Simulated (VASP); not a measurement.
**What goes wrong when LaC2 is relaxed with a bad input**

Some relaxations of LaC2 get a fault in the input on purpose. Which of them show, and how? The starting structure is a measured crystal structure from the Crystallography Open Database. The first relaxation on each setting starts from this cell expanded by 3 % in volume.

Main program and level: VASP 6.6.1; Kohn-Sham DFT with plane waves and PAW; PBEsol.

## (1) Set-up

It takes space group I4/mmm (No. 139, tetragonal). The conventional cell has a = 3.934 Å, b = 3.934 Å, c = 6.572 Å, α = 90.00°, β = 90.00°, γ = 90.00°. Nearest to La lie 10 C at 2.65 to 2.85 Å. Nearest to C lie 1 C at 1.27 Å and 5 La at 2.65 to 2.85 Å. Farther neighbours are not listed.

## (2) Reference relaxation

This run starts from the cell of an earlier relaxation, which isn't shown; the restart sets up the plane waves anew.

INCAR

```
SYSTEM = LaC2
PREC = Accurate
ENCUT = 520
EDIFF = 1E-06
NELM = 100
ISMEAR = 1
SIGMA = 0.15
LREAL = .FALSE.
ALGO = Normal
GGA = PS
NBANDS = 15
LORBIT = 11
LWAVE = .FALSE.
LCHARG = .FALSE.
KPAR = 4
IBRION = 2
NSW = 50
ISIF = 3
EDIFFG = -0.006
```

POSCAR

```
LaC2
1.0
   -1.9449431804      1.9449431804      3.2644303454
    1.9449431804     -1.9449431804      3.2644303454
    1.9449431804      1.9449431804     -3.2644303454
La C
1 2
Direct
    0.0000000000      0.0000000000      0.0000000000
    0.5993532821      0.5993532821      0.0000000000
    0.4006467179      0.4006467179      0.0000000000
```

KPOINTS

```
Automatic mesh
0
Gamma
12 12 12
0 0 0
```

Potentials, in the order of the species: La and C (PBE family, release 64).

The run is started by

```console
mpirun -np 4 vasp_std
```

The log of the run:

```text
[banner, memory and clock lines left out]
running    4 mpi-ranks, on    1 nodes
 distrk:  each k-point on    1 cores,    4 groups
 distr:  one band on    1 cores,    1 groups

 POSCAR found type information on POSCAR LaC
 POSCAR found :  2 types and       3 ions
|                                                                             |
|               ----> ADVICE to this user running VASP <----                  |
|                                                                             |
|     You enforced a specific xc type in the INCAR file but a different       |
|     [... a line on the potential file left out ...]
|     I HOPE YOU KNOW WHAT YOU ARE DOING!                                     |
|                                                                             |

 LDA part: xc-table for (Slater+PW92), standard interpolation
 POSCAR, INCAR and KPOINTS ok, starting setup
 FFT: planning ... GRIDC
 FFT: planning ... GRID_SOFT
 FFT: planning ... GRID
 WAVECAR not read
 entering main loop
       N       E                     dE             d eps       ncg     rms          rms(c)
DAV:   1     0.157759414738E+03    0.15776E+03   -0.71838E+03  4986   0.171E+03
DAV:   2    -0.786728740023E+00   -0.15855E+03   -0.15175E+03  6845   0.256E+02
DAV:   3    -0.262077792166E+02   -0.25421E+02   -0.24300E+02  8233   0.126E+02
DAV:   4    -0.273477877826E+02   -0.11400E+01   -0.11362E+01  7374   0.282E+01
DAV:   5    -0.274292377877E+02   -0.81450E-01   -0.81359E-01  7801   0.630E+00    0.799E+00
DAV:   6    -0.250993363530E+02    0.23299E+01   -0.89590E+00  7763   0.181E+01    0.371E+00
DAV:   7    -0.250264037888E+02    0.72933E-01   -0.97242E-01  7708   0.642E+00    0.202E+00
DAV:   8    -0.250130985174E+02    0.13305E-01   -0.19415E-01  8711   0.447E+00    0.425E-01
DAV:   9    -0.250095586412E+02    0.35399E-02   -0.28912E-02  8436   0.138E+00    0.157E-01
DAV:  10    -0.250098806507E+02   -0.32201E-03   -0.31633E-03  7790   0.559E-01    0.573E-02
DAV:  11    -0.250100144145E+02   -0.13376E-03   -0.40569E-04  7973   0.153E-01    0.363E-02
DAV:  12    -0.250100704154E+02   -0.56001E-04   -0.24769E-04  7727   0.113E-01    0.136E-02
DAV:  13    -0.250100770102E+02   -0.65948E-05   -0.37014E-05  8694   0.423E-02    0.704E-03
DAV:  14    -0.250100780588E+02   -0.10487E-05   -0.10663E-05  7003   0.234E-02    0.150E-03
DAV:  15    -0.250100781347E+02   -0.75852E-07   -0.83491E-07  5584   0.115E-02
   1 F= -.25010078E+02 E0= -.25009953E+02  d E =-.250101E+02
 curvature:   0.00 expect dE= 0.000E+00 dE for cont linesearch  0.000E+00
 trial: gam= 0.00000 g(F)=  0.287E-09 g(S)=  0.300E-06 ort = 0.000E+00 (trialstep = 0.100E+01)
 search vector abs. value=  0.300E-06
 reached required accuracy - stopping structural energy minimisation
```

Run time: 35 s. Hardware: 4 MPI ranks of Intel Xeon Platinum 8488C (Sapphire Rapids), shared host; peak memory 1.1 GiB; 2.1 min of CPU time.

The logs omit lines about the potential files and the build; timing stands in the text.

From OUTCAR (step 2):

```text
ion  position               nearest neighbor table
   1  0.000  0.000  0.000-   2 2.62   3 2.62   2 2.83   3 2.83   2 2.83   2 2.83   2 2.83   3 2.83
                             3 2.83   3 2.83
   2  0.599  0.599  0.000-   3 1.30   1 2.62   1 2.83   1 2.83   1 2.83   1 2.83
   3  0.401  0.401  0.000-   2 1.30   1 2.62   1 2.83   1 2.83   1 2.83   1 2.83

  LATTYP: Found a body centered tetragonal cell.
 ALAT       =     3.8898863608
 C/A-ratio  =     1.6784193895

 Subroutine GETGRP returns: Found 16 space group operations
 (whereof 16 operations were pure point group operations)

The static configuration has the point symmetry D_4h.

 Found    163 irreducible k-points:

   k-points           NKPTS =    163   k-points in BZ     NKDIM =    163   number of bands    NBANDS=     15

   dimension x,y,z NGX =    32 NGY =   32 NGZ =   32
   dimension x,y,z NGXF=    64 NGYF=   64 NGZF=   64

   ENCUT  =  520.0 eV  38.22 Ry    6.18 a.u.   7.94  7.94  7.94*2*pi/ulx,y,z

   NELECT =      19.0000    total number of electrons

 k-points in reciprocal lattice and weights: Automatic mesh
   0.00000000  0.00000000  0.00000000       0.001
   0.08333333  0.00000000  0.00000000       0.005
   0.16666667  0.00000000  0.00000000       0.005
   0.25000000  0.00000000  0.00000000       0.005
   0.33333333 -0.00000000  0.00000000       0.005
   0.41666667  0.00000000  0.00000000       0.005
   0.50000000  0.00000000  0.00000000       0.002
   0.08333333  0.08333333  0.00000000       0.005
   0.16666667  0.08333333 -0.00000000       0.009
[...]
-0.41666667 -0.41666667  0.41666667       0.001
   0.50000000  0.50000000  0.50000000       0.001

 average (electrostatic) potential at core
       1 -96.0803       2 -47.1837       3 -47.1837

 E-fermi :   7.4258

 k-point     1 :       0.0000    0.0000    0.0000
  band No.  band energies     occupation
    ...
      7       2.6263      2.00000
      8       4.3035      2.00000
      9       4.3035      2.00000
     10       7.3034      1.98801
     11       7.3034      1.98801
     12       7.9713     -0.00000
     13       9.5643     -0.00000
     14      10.2596     -0.00000
     15      10.2637     -0.00000

 k-point     2 :       0.0833    0.0000    0.0000
  band No.  band energies     occupation
    ...
      7       3.0641      2.00000
      8       4.1704      2.00000
      9       4.1752      2.00000
     10       7.3288      1.87983
     11       7.4025      1.25941
     12       8.0814     -0.00000
     13       9.6610     -0.00000
     14      10.2640     -0.00000
     15      10.2750     -0.00000

 k-point     3 :       0.1667    0.0000    0.0000
  band No.  band energies     occupation
    ...
      6       1.7247      2.00000
      7       3.3980      2.00000
      8       3.8572      2.00000
      9       3.9853      2.00000
     10       7.4331      0.91789
     11       7.6815     -0.03666
     12       8.4054     -0.00000
     13       9.8677     -0.00000
     14      10.2442     -0.00000
     15      10.2873     -0.00000

  Total       -0.0029614     -0.0029614     -0.0010457      0.0000000      0.0000000      0.0000000
  in kB       -0.0960555     -0.0960555     -0.0339169      0.0000000      0.0000000      0.0000000
  external PRESSURE =      -0.0753427 kB  Pullay stress =       0.0000000 kB

  energy-cutoff  :      520.00
  volume of cell :       49.39
      direct lattice vectors                 reciprocal lattice vectors
    -1.944943180  1.944943180  3.264430345     0.000000000  0.257076919  0.153166080
     1.944943180 -1.944943180  3.264430345     0.257076919  0.000000000  0.153166080
     1.944943180  1.944943180 -3.264430345     0.257076919  0.257076919  0.000000000

 POSITION                                       TOTAL-FORCE (eV/Angst)
 -----------------------------------------------------------------------------------
      0.00000      0.00000      0.00000         0.000000      0.000000     -0.000000
      0.00000      0.00000      3.91309         0.000000      0.000000      0.000055
      0.00000      0.00000      2.61577        -0.000000     -0.000000     -0.000055
 -----------------------------------------------------------------------------------
    total drift:                                0.000000      0.000000      0.000000

  FREE ENERGIE OF THE ION-ELECTRON SYSTEM (eV)
  ---------------------------------------------------
  free  energy   TOTEN  =       -25.0100781347 eV

  energy  without entropy=      -25.0097024569  energy(sigma->0) =      -25.00995291

 reached required accuracy - stopping structural energy minimisation

 total charge
# of ion       s       p       d       f       tot
--------------------------------------------------
    1        2.026   5.670   0.670   0.165   8.531
    2        0.917   1.566   0.000   0.000   2.483
    3        0.917   1.566   0.000   0.000   2.483
--------------------------------------------------
tot          3.860   8.802   0.670   0.165  13.497

[... 3 further parts left out ...]
```

CONTCAR:

```
LaC2
   1.00000000000000
    -1.9449431803999999    1.9449431803999999    3.2644303454000001
     1.9449431803999999   -1.9449431803999999    3.2644303454000001
     1.9449431803999999    1.9449431803999999   -3.2644303454000001
  La              C
     1     2
Direct
     0.0000000000000000    0.0000000000000000    0.0000000000000000
     0.5993532820999974    0.5993532820999974    0.0000000000000000
     0.4006467179000026    0.4006467179000026    0.0000000000000000
```

This run has no spin polarisation. Its electron count is odd, so without a moment it is a metal by construction. The PAW data sets were made with PBE, which is usual practice but a small mismatch for other functionals. The run keeps the 16 symmetry operations of its start, so it cannot find a distortion of lower symmetry.

The reference relaxation ends at 16.465 Å³ an atom. Pressures at 0.985 and 1.015 times this volume, from two more relaxations that aren't shown, give a bulk modulus of 98.9 GPa.

## (3) Relaxation with a loose electronic threshold

A slip made on purpose: a loose electronic threshold. Against step 2 the input has EDIFF = 0.01 (also changed: NELM and NSW).

INCAR: that of step 2 with these lines changed.

```diff
@@ -3,4 +3,4 @@
 ENCUT = 520
-EDIFF = 1E-06
-NELM = 100
+EDIFF = 0.01
+NELM = 60
 ISMEAR = 1
@@ -16,3 +16,3 @@
 IBRION = 2
-NSW = 50
+NSW = 30
 ISIF = 3
```

POSCAR

```
LaC2
1.0
   -1.9864765142      1.9864765142      3.3185367695
    1.9864765142     -1.9864765142      3.3185367695
    1.9864765142      1.9864765142     -3.3185367695
La C
1 2
Direct
    0.0000000000      0.0000000000      0.0000000000
    0.5970000000      0.5970000000      0.0000000000
    0.4030000000      0.4030000000      0.0000000000
```

KPOINTS is that of step 2.

The run is started by

```console
mpirun -np 4 vasp_std
```

The log of the run:

```text
[banner, memory and clock lines left out]
running    4 mpi-ranks, on    1 nodes
[...]
[... a notice as in an earlier step ...]

 LDA part: xc-table for (Slater+PW92), standard interpolation
 POSCAR, INCAR and KPOINTS ok, starting setup
[...]
entering main loop
       N       E                     dE             d eps       ncg     rms          rms(c)
DAV:   1     0.160293574717E+03    0.16029E+03   -0.71525E+03  4962   0.168E+03
DAV:   2    -0.197140701443E+01   -0.16226E+03   -0.15623E+03  6981   0.255E+02
DAV:   3    -0.263236422233E+02   -0.24352E+02   -0.23459E+02  8246   0.125E+02
DAV:   4    -0.274261382800E+02   -0.11025E+01   -0.10998E+01  7478   0.267E+01
DAV:   5    -0.275017841051E+02   -0.75646E-01   -0.75491E-01  7830   0.613E+00    0.804E+00
DAV:   6    -0.250331461638E+02    0.24686E+01   -0.98482E+00  7660   0.182E+01    0.369E+00
DAV:   7    -0.249715228294E+02    0.61623E-01   -0.10573E+00  7629   0.659E+00    0.200E+00
DAV:   8    -0.249589033824E+02    0.12619E-01   -0.21581E-01  8695   0.449E+00    0.453E-01
DAV:   9    -0.249546620784E+02    0.42413E-02   -0.34320E-02  8423   0.143E+00
   1 F= -.24954662E+02 E0= -.24954167E+02  d E =-.249547E+02
[... from here on, the cycles between the ionic steps are left out ...]
   2 F= -.24960366E+02 E0= -.24960627E+02  d E =-.570420E-02
   3 F= -.25002856E+02 E0= -.25002923E+02  d E =-.481935E-01
   5 F= -.25009753E+02 E0= -.25009754E+02  d E =-.689777E-02
   7 F= -.25009964E+02 E0= -.25009954E+02  d E =-.710865E-02
   9 F= -.25010055E+02 E0= -.25010054E+02  d E =-.719940E-02
  11 F= -.24981303E+02 E0= -.24980667E+02  d E =0.287524E-01
  13 F= -.25009642E+02 E0= -.25009413E+02  d E =0.413404E-03
  15 F= -.25010101E+02 E0= -.25009895E+02  d E =-.460090E-04
  17 F= -.25010911E+02 E0= -.25010797E+02  d E =-.809647E-03
  19 F= -.25010738E+02 E0= -.25010578E+02  d E =-.637422E-03
  21 F= -.25010750E+02 E0= -.25010598E+02  d E =-.649413E-03
  23 F= -.25010939E+02 E0= -.25010881E+02  d E =-.189113E-03
  25 F= -.24971721E+02 E0= -.24972017E+02  d E =0.390294E-01
  27 F= -.25004043E+02 E0= -.25004117E+02  d E =0.670726E-02
  29 F= -.25006306E+02 E0= -.25006349E+02  d E =-.226248E-02
  30 F= -.25009064E+02 E0= -.25009059E+02  d E =-.502061E-02
[...]
opt :   0.4813  next Energy=   -25.016106 (dE=-0.121E-01)
```

The job ended after 2.3 min (4 MPI ranks; peak memory 1.2 GiB).

From OUTCAR (step 3):

```text
  Total        0.5617200      0.5617200      0.7911102      0.0000000     -0.0000000      0.0000000
  in kB       18.4058500     18.4058500     25.9222698      0.0000000     -0.0000000      0.0000000
  external PRESSURE =      20.9113233 kB  Pullay stress =       0.0000000 kB

 POSITION                                       TOTAL-FORCE (eV/Angst)
 -----------------------------------------------------------------------------------
      0.00000      0.00000      0.00000        -0.000000     -0.000000     -0.000000
      0.00000      0.00000      3.89863         0.000000      0.000000     -0.193999
      0.00000      0.00000      2.59956         0.000000      0.000000      0.193999
 -----------------------------------------------------------------------------------
    total drift:                               -0.000000     -0.000000     -0.000000

  FREE ENERGIE OF THE ION-ELECTRON SYSTEM (eV)
  ---------------------------------------------------
  free  energy   TOTEN  =       -25.0090636984 eV

  energy  without entropy=      -25.0090510818  energy(sigma->0) =      -25.00905949

[... 1 part as in an earlier step ...]

[... 2 further parts left out ...]
[key lines of the parts left out:]
E-fermi :   7.4961
```

Logs of long relaxations may skip ionic steps without a mark.

The relaxation used up its 30 ionic steps (NSW) before forces and stress met EDIFFG.

## (4) Relaxation with a leftover external pressure of 100 kbar

A slip made on purpose: a leftover external pressure of 100 kbar. Against step 2 the input has PSTRESS = 100 (also changed: NELM).

INCAR: that of step 3 with these lines changed.

```diff
@@ -3,3 +3,3 @@
 ENCUT = 520
-EDIFF = 0.01
+EDIFF = 1E-06
 NELM = 60
@@ -16,4 +16,5 @@
 IBRION = 2
-NSW = 30
+NSW = 50
 ISIF = 3
 EDIFFG = -0.006
+PSTRESS = 100
```

POSCAR is that of step 3.

KPOINTS is that of step 3.

The run is started by

```console
mpirun -np 4 vasp_std
```

The log of the run:

```text
[... set-up lines as in an earlier step ...]
 entering main loop
       N       E                     dE             d eps       ncg     rms          rms(c)
[... 8 cycles as in an earlier step ...]
DAV:   9    -0.249546620784E+02    0.42413E-02   -0.34320E-02  8423   0.143E+00    0.164E-01
DAV:  10    -0.249550356812E+02   -0.37360E-03   -0.36218E-03  7724   0.584E-01    0.618E-02
DAV:  11    -0.249551680427E+02   -0.13236E-03   -0.37068E-04  8317   0.144E-01    0.395E-02
DAV:  12    -0.249552266098E+02   -0.58567E-04   -0.24110E-04  7268   0.116E-01    0.117E-02
DAV:  13    -0.249552315283E+02   -0.49185E-05   -0.33853E-05  8694   0.401E-02    0.768E-03
DAV:  14    -0.249552327408E+02   -0.12125E-05   -0.10961E-05  7301   0.264E-02    0.190E-03
DAV:  15    -0.249552327537E+02   -0.12926E-07   -0.74585E-07  5538   0.105E-02
   1 F= -.21685871E+02 E0= -.21685392E+02  d E =-.216859E+02
[... from here on, the cycles between the ionic steps are left out ...]
   2 F= -.21830603E+02 E0= -.21830724E+02  d E =-.144732E+00
   3 F= -.22040811E+02 E0= -.22040715E+02  d E =-.354940E+00
   4 F= -.21618981E+02 E0= -.21619271E+02  d E =0.421830E+00
   5 F= -.22058176E+02 E0= -.22058272E+02  d E =-.173652E-01
   6 F= -.22058322E+02 E0= -.22058411E+02  d E =-.175113E-01
   7 F= -.22058325E+02 E0= -.22058412E+02  d E =-.175140E-01
   8 F= -.22061794E+02 E0= -.22061687E+02  d E =-.346940E-02
   9 F= -.22061940E+02 E0= -.22061857E+02  d E =-.361514E-02
  10 F= -.22061939E+02 E0= -.22061853E+02  d E =-.361398E-02
  11 F= -.22061849E+02 E0= -.22061748E+02  d E =0.901413E-04
  12 F= -.22061945E+02 E0= -.22061856E+02  d E =-.566036E-05
[...]
reached required accuracy - stopping structural energy minimisation
```

Wall time 2.1 min (4 MPI ranks); peak memory 1.2 GiB.

Parts of OUTCAR (step 4):

```text
  Total        2.8448686      2.8448686      2.8332981      0.0000000      0.0000000      0.0000000
  in kB      100.4026177    100.4026177     99.9942661      0.0000000      0.0000000      0.0000000
  external PRESSURE =       0.2665005 kB  Pullay stress =     100.0000000 kB

 POSITION                                       TOTAL-FORCE (eV/Angst)
 -----------------------------------------------------------------------------------
      0.00000      0.00000      0.00000        -0.000000     -0.000000     -0.000000
      0.00000      0.00000      3.85124         0.000000      0.000000      0.002079
      0.00000      0.00000      2.55797         0.000000      0.000000     -0.002079
 -----------------------------------------------------------------------------------
    total drift:                               -0.000000     -0.000000      0.000000

  FREE ENERGIE OF THE ION-ELECTRON SYSTEM (eV)
  ---------------------------------------------------
  free  energy   TOTEN  =       -24.8954052328 eV

  energy  without entropy=      -24.8951396236  energy(sigma->0) =      -24.89531670

[... 2 parts as in an earlier step ...]

[... 2 further parts left out ...]
[key lines of the parts left out:]
E-fermi :   8.1131
```

With a leftover external pressure of 100 kbar the cell ends at 15.132 Å³ an atom, -8.09 % from the reference.

(Part 1 of 2 ends here.)

[Lines on the potential files, build, host, timing and source positions are cut from VASP's logs without a mark.]

[Logs are printed without paths, hosts, clocks, repeated set-up lines and the standing remarks that a program may print on its own settings, such as how far it seeks lower states.]

[Hosts, paths, dates, database ids (printed as entryN), source tags and the programs' standing remarks are cut or masked in the printed files.]
